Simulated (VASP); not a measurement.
# La3Zn (Pm-3m) in VASP: notebook, part 2 of 2

VASP 6.6.1. Earlier steps stand in the parts before.

## Step 4: Relaxation of cell and atoms, PBEsol, target pressure 2 GPa, at which the enthalpy is minimised

This run uses another cell than the first one, of 30.57 Å³/atom.

Contents of INCAR:

```
SYSTEM = La3Zn
ALGO = Normal
EDIFF = 1E-6
EDIFFG = -0.05
ENCUT = 600
GGA = PS
IBRION = 2
ISIF = 3
ISMEAR = 1
LASPH = .True.
LCHARG = .False.
LREAL = .False.
LWAVE = .False.
NELM = 80
NSW = 80
PREC = Accurate
PSTRESS = 20.0
SIGMA = 0.1
```

Contents of KPOINTS:

```
k-points
0
Gamma
  5 5 5
  0 0 0
```

Contents of POSCAR:

```
La3Zn
1.0
    4.9636630000      0.0000000000      0.0000000000
    0.0000000000      4.9636630000      0.0000000000
    0.0000000000      0.0000000000      4.9636630000
La Zn
3 1
Direct
    0.0000000000      0.5000000000      0.5000000000
    0.5000000000      0.0000000000      0.5000000000
    0.5000000000      0.5000000000      0.0000000000
    0.0000000000      0.0000000000      0.0000000000
```

Potentials or basis: VASP PAW PBE potentials, release 64 (La, Zn).

The run is started by

```console
cat potpaw_PBE.64/La/POTCAR potpaw_PBE.64/Zn/POTCAR > POTCAR
mpirun -np 1 vasp_std > vasp.out
```

OUTCAR:

```text
SYSTEM = La3Zn
   EDIFF = 1E-6
   EDIFFG = -0.05
   ENCUT = 600
   GGA = PS
   IBRION = 2
   ISIF = 3
   ISMEAR = 1
   LASPH = .True.
   LREAL = .False.
   NELM = 80
   NSW = 80
   PREC = Accurate
   PSTRESS = 20.0

 ion  position               nearest neighbor table
   1  0.000  0.500  0.500-   2 3.51   3 3.51   3 3.51   2 3.51   2 3.51   3 3.51   3 3.51   2 3.51

   2  0.500  0.000  0.500-   1 3.51   3 3.51   3 3.51   1 3.51   3 3.51   3 3.51   1 3.51   1 3.51

   3  0.500  0.500  0.000-   1 3.51   2 3.51   1 3.51   2 3.51   2 3.51   2 3.51   1 3.51   1 3.51

   4  0.000  0.000  0.000-

  LATTYP: Found a simple cubic cell.
 ALAT       =     4.9636630000

  Lattice vectors:

 A1 = (   4.9636630000,   0.0000000000,   0.0000000000)
 A2 = (   0.0000000000,   4.9636630000,   0.0000000000)
 A3 = (   0.0000000000,   0.0000000000,   4.9636630000)

Analysis of symmetry for initial positions (statically):
=====================================================================
 Subroutine PRICEL returns:
 Original cell was already a primitive cell.

 Routine SETGRP: Setting up the symmetry group for a
 simple cubic supercell.

 Subroutine GETGRP returns: Found 48 space group operations
 (whereof 48 operations were pure point group operations)
 out of a pool of 48 trial point group operations.

The static configuration has the point symmetry O_h .

Analysis of symmetry for dynamics (positions and initial velocities):
=====================================================================
 Subroutine PRICEL returns:
 Original cell was already a primitive cell.

 Routine SETGRP: Setting up the symmetry group for a
 simple cubic supercell.

 Subroutine GETGRP returns: Found 48 space group operations
 (whereof 48 operations were pure point group operations)
 out of a pool of 48 trial point group operations.

The dynamic configuration has the point symmetry O_h .

 Subroutine INISYM returns: Found 48 space group operations
 (whereof 48 operations are pure point group operations),
 and found     1 'primitive' translations

----------------------------------------------------------------------------------------

                                     Primitive cell

  volume of cell :     122.2945

  direct lattice vectors                    reciprocal lattice vectors
     4.963663000  0.000000000  0.000000000     0.201464120  0.000000000  0.000000000
     0.000000000  4.963663000  0.000000000     0.000000000  0.201464120  0.000000000
     0.000000000  0.000000000  4.963663000     0.000000000  0.000000000  0.201464120

  length of vectors
     4.963663000  4.963663000  4.963663000     0.201464120  0.201464120  0.201464120

  position of ions in fractional coordinates (direct lattice)
     0.000000000  0.500000000  0.500000000
     0.500000000  0.000000000  0.500000000
     0.500000000  0.500000000  0.000000000
     0.000000000  0.000000000  0.000000000

  ion indices of the primitive-cell ions
   primitive index   ion index
                 1           1
                 2           2
                 3           3
                 4           4

----------------------------------------------------------------------------------------

 KPOINTS: k-points

Automatic generation of k-mesh.
 Grid dimensions read from file:
 generate k-points for:    5    5    5

 Generating k-lattice:

  Cartesian coordinates                     Fractional coordinates (reciprocal lattice)
     0.040292824  0.000000000  0.000000000     0.200000000  0.000000000  0.000000000
     0.000000000  0.040292824  0.000000000     0.000000000  0.200000000  0.000000000
     0.000000000  0.000000000  0.040292824     0.000000000  0.000000000  0.200000000

  Length of vectors
     0.040292824  0.040292824  0.040292824

  Shift w.r.t. Gamma in fractional coordinates (k-lattice)
     0.000000000  0.000000000  0.000000000

 Subroutine IBZKPT returns following result:
 ===========================================

 Found     10 irreducible k-points:

 Following reciprocal coordinates:
            Coordinates               Weight
  0.000000  0.000000  0.000000      1.000000
  0.200000  0.000000  0.000000      6.000000
  0.400000  0.000000  0.000000      6.000000
  0.200000  0.200000  0.000000     12.000000
  0.400000  0.200000  0.000000     24.000000
  0.400000  0.400000  0.000000     12.000000
  0.200000  0.200000  0.200000      8.000000
  0.400000  0.200000  0.200000     24.000000
  0.400000  0.400000  0.200000     24.000000
  0.400000  0.400000  0.400000      8.000000
   k-points           NKPTS =     10   k-points in BZ     NKDIM =     10   number of bands    NBANDS=     27
   number of dos      NEDOS =    301   number of ions     NIONS =      4
   total plane-waves  NPLWV =  64000
   dimension x,y,z NGX =    40 NGY =   40 NGZ =   40
   dimension x,y,z NGXF=    80 NGYF=   80 NGZF=   80
   ions per type =               3   1
   NGX,Y,Z   is equivalent  to a cutoff of  13.40, 13.40, 13.40 a.u.
   NGXF,Y,Z  is equivalent  to a cutoff of  26.79, 26.79, 26.79 a.u.
 SYSTEM =  La3Zn
   PREC   = accura    normal or accurate (medium, high low for compatibility)
   ISTART =      0    job   : 0-new  1-cont  2-samecut
   ICHARG =      2    charge: 1-file 2-atom 10-const
   ISPIN  =      1    spin polarized calculation?
   LNONCOLLINEAR =      F non collinear calculations
   LSORBIT =      F    spin-orbit coupling
   LASPH  =      T    aspherical Exc in radial PAW
   ENCUT  =  600.0 eV  44.10 Ry    6.64 a.u.   9.91  9.91  9.91*2*pi/ulx,y,z
   NELM   =     80;   NELMIN=  2; NELMDL= -5     # of ELM steps
   EDIFF  = 0.1E-05   stopping-criterion for ELM
   LREAL  =      F    real-space projection
   EDIFFG = -.5E-01   stopping-criterion for IOM
   NSW    =     80    number of steps for IOM
   IBRION =      2    ionic relax: 0-MD 1-quasi-New 2-CG
   NFREE  =      1    steps in history (QN), initial steepest desc. (CG)
   ISIF   =      3    stress and relaxation
   ISYM   =      2    0-nonsym 1-usesym 2-fastsym
   POTIM  = 0.5000    time-step for ionic-motion
   TEBEG  =    0.0;   TEEND  =   0.0 temperature during run
   PSTRESS=   20.0 pullay stress
   NELECT =      45.0000    total number of electrons
   NUPDOWN=      -1.0000    fix difference up-down
   EMIN   =  10.00;   EMAX   =-10.00  energy-range for DOS
   EFERMI =   0.00;   METHOD = LEGACY
   ISMEAR =     1;   SIGMA  =   0.10  broadening in eV -4-tet -1-fermi 0-gaus
   EFERMI_NEDOS =   21; number of points for ismear=-14 and -15
   IALGO  =     38    algorithm
   IMIX   =      4    mixing-type and parameters
     AMIX     =   0.40;   BMIX     =  1.00
     AMIX_MAG =   1.60;   BMIX_MAG =  1.00
  volume/ion in A,a.u.               =      30.57       206.32
  Fermi-wavevector in a.u.,A,eV,Ry     =   1.173123  2.216880 18.724562  1.376217
  Thomas-Fermi vector in A             =   2.309541
   LORBIT       =      0    0 simple, 1 ext, 2 COOP (PROOUT), +10 PAW based schemes
   GGA     = PS    functional components
   LHFCALC =     F    Hartree Fock is set to
   AEXX    =    0.0000 exact exchange contribution
   IVDW    =     0    specifies the selected vdW correction
   LEPSILON=     F    determine dielectric tensor
   LRPA    =     F    only Hartree local field effects (RPA)
 conjugate gradient relaxation of ions
 non-spin polarized calculation
 Methfessel and Paxton  Order N= 1 SIGMA  =   0.10
  energy-cutoff  :      600.00
  volume of cell :      122.29
 maximum number of plane-waves:      4095
 NGX is ok and might be reduce to    40
   NGX = 19   NGY = 19   NGZ = 19

--------------------------------------- Ionic step        1  -------------------------------------------

 number of electron      45.0000008 magnetization

 Free energy of the ion-electron system (eV)
  ---------------------------------------------------
  ext. energy  EPLUGINS =         0.00000000
  ---------------------------------------------------
  free energy    TOTEN  =       -17.81952989 eV

  energy without entropy =      -17.82438375  energy(sigma->0) =      -17.82114784

------------------------ aborting loop because EDIFF is reached ----------------------------------------

  FORCE on cell =-STRESS in cart. coord.  units (eV):
  Direction    XX          YY          ZZ          XY          YZ          ZX
  --------------------------------------------------------------------------------------
  -------------------------------------------------------------------------------------
  Total       -1.9274104     -1.9274104     -1.9274104     -0.0000000     -0.0000000     -0.0000000
  in kB      -25.2509618    -25.2509618    -25.2509618     -0.0000000     -0.0000000     -0.0000000
  external PRESSURE =     -45.2509618 kB  Pullay stress =      20.0000000 kB
[... 65 lines left out ...]
  enthalpy is  TOTEN    =       -16.4897642768 eV   P V=        1.3436564759

--------------------------------------- Ionic step        3  -------------------------------------------

 number of electron      44.9999981 magnetization

 Free energy of the ion-electron system (eV)
  ---------------------------------------------------
  ext. energy  EPLUGINS =         0.00000000
  ---------------------------------------------------
  free energy    TOTEN  =       -17.85641772 eV

  energy without entropy =      -17.86048115  energy(sigma->0) =      -17.85777219

 E-fermi :   8.4316     XC(G=0): -10.5759

 val. band max:        8.3278161694   @ k =   0.4000   0.4000   0.2000
 cond. band min:       8.4355522001   @ k =   0.4000   0.4000   0.2000
 fundamental gap:      0.1077360307
 Fermi energy:         8.4315898572

 k-point     1 :       0.0000    0.0000    0.0000
  band No.  band energies     occupation
      1     -24.3738      2.00000
      2     -23.7660      2.00000
      3     -23.7660      2.00000
      4      -8.8884      2.00000
      5      -8.8884      2.00000
      6      -8.8884      2.00000
[... 320 lines left out ...]
  FREE ENERGIE OF THE ION-ELECTRON SYSTEM (eV)
  ---------------------------------------------------
  free  energy   TOTEN  =       -17.8564177182 eV

  energy  without entropy=      -17.8604811451  energy(sigma->0) =      -17.85777219

  enthalpy is  TOTEN    =       -16.4932455092 eV   P V=        1.3631722090

 reached required accuracy - stopping structural energy minimisation
```

OSZICAR:

```text
N       E                     dE             d eps       ncg     rms          rms(c)
DAV:   1     0.534887578363E+03    0.53489E+03   -0.18315E+04   540   0.273E+03
DAV:   2     0.116034278198E+03   -0.41885E+03   -0.41082E+03   852   0.449E+02
DAV:   3    -0.260716794253E+01   -0.11864E+03   -0.11720E+03   892   0.280E+02
[... 35 lines left out ...]
DAV:   5    -0.178564330708E+02    0.23236E-03   -0.89220E-04   962   0.250E-01    0.562E-02
DAV:   6    -0.178564124173E+02    0.20654E-04   -0.27219E-04  1010   0.103E-01    0.262E-02
DAV:   7    -0.178564153523E+02   -0.29350E-05   -0.78001E-05   922   0.793E-02    0.882E-03
DAV:   8    -0.178564173144E+02   -0.19621E-05   -0.14934E-05   856   0.293E-02    0.384E-03
DAV:   9    -0.178564177182E+02   -0.40378E-06   -0.11081E-06   414   0.133E-02
   3 F= -.16493246E+02 E0= -.16494600E+02  d E =-.200319E+00
```

CONTCAR:

```text
La3Zn
   1.00000000000000
     4.7798078345120318   -0.0000000000000000   -0.0000000000000000
    -0.0000000000000000    4.7798078345120318   -0.0000000000000000
     0.0000000000000000   -0.0000000000000000    4.7798078345120318
  La              Zn
     3     1
Direct
     0.0000000000000000    0.5000000000000000    0.5000000000000000
     0.5000000000000000    0.0000000000000000    0.5000000000000000
     0.5000000000000000    0.5000000000000000    0.0000000000000000
     0.0000000000000000    0.0000000000000000    0.0000000000000000

  0.00000000E+00  0.00000000E+00  0.00000000E+00
  0.00000000E+00  0.00000000E+00  0.00000000E+00
  0.00000000E+00  0.00000000E+00  0.00000000E+00
  0.00000000E+00  0.00000000E+00  0.00000000E+00
```

Run time: 5.7 min. Hardware: 1 thread of Intel Xeon 8259CL, shared host; peak memory 0.27 GiB.

Results:

- Free energy: -17.8564 eV
- Relaxed volume: 27.30 Å³/atom
- Relaxed cell: a = 4.780 Å, b = 4.780 Å, c = 4.780 Å, α = 90.00°, β = 90.00°, γ = 90.00°
- Space group after relaxing (to 0.1 Å): Pm-3m (No. 221)
- Energy change on relaxing (the run minimises the enthalpy): -9.2 meV/atom
- Ionic steps: 3
- Pressure after relaxing: 2.0 GPa
- Band gap on the k mesh: zero (an odd number of electrons rules out a gap without spin polarisation)

Step by step:
```
step  energy change (eV)  largest force (eV/Å)  pressure (GPa)  volume (Å³)
   1              0.0000                0.0000           -2.53       122.29
   2             -0.0139                0.0000            2.73       107.64
   3             -0.0369                0.0000            2.02       109.20
```

Final structure:
```yaml
crystal:
  lattice:
    - [4.77981, 0.00000, 0.00000]
    - [0.00000, 4.77981, 0.00000]
    - [0.00000, 0.00000, 4.77981]
  atoms:
    - { symbol: La, position: [0.00000, 0.50000, 0.50000] }
    - { symbol: La, position: [0.50000, 0.00000, 0.50000] }
    - { symbol: La, position: [0.50000, 0.50000, 0.00000] }
    - { symbol: Zn, position: [0.00000, 0.00000, 0.00000] }
```

Levels at points of the mesh, in eV from the Fermi level:
```csv
k point,band 19,band 20,band 21,band 22,band 23,band 24,band 25,band 26,band 27
"(0.00, 0.00, 0.00)",-3.07,-1.18,-1.18,-1.18,-1.02,-1.02,1.37,1.37,1.37
```

Caveat: the cell is relaxed towards a set pressure, so the run minimises the enthalpy, not the energy; the PAW data sets were made with another functional, which shifts forces and pressure a little; spin-orbit coupling is left out, which moves the levels of the heavy elements.

## Step 5: Summary

```csv
task,cell,cutoff (eV),gap on the mesh (eV),pressure (GPa)
single point,"a = 4.845 Å, 4 atoms",520,none,0.2
relaxation of cell and atoms,"relaxed from a = 4.964 Å, 4 atoms",600,none,0.1
relaxation of cell and atoms,"relaxed to 2 GPa from a = 4.964 Å, 4 atoms",600,none,2.0
```

Alike in all rows: level PBEsol; potentials or basis VASP PAW PBE potentials, release 64 (La, Zn); no spin polarisation; k mesh 5 × 5 × 5; smearing methfessel-paxton 0.1 eV.

Caveats: the PAW data sets were made with another functional, which shifts forces and pressure a little; spin-orbit coupling is left out, which moves the levels of the heavy elements; the cell is relaxed towards a set pressure, so the run minimises the enthalpy, not the energy (at least some runs).

Absolute energies hang on the potentials; compare differences alone.

The gap in the log of VASP goes by the Fermi energy; the results here count the filled bands.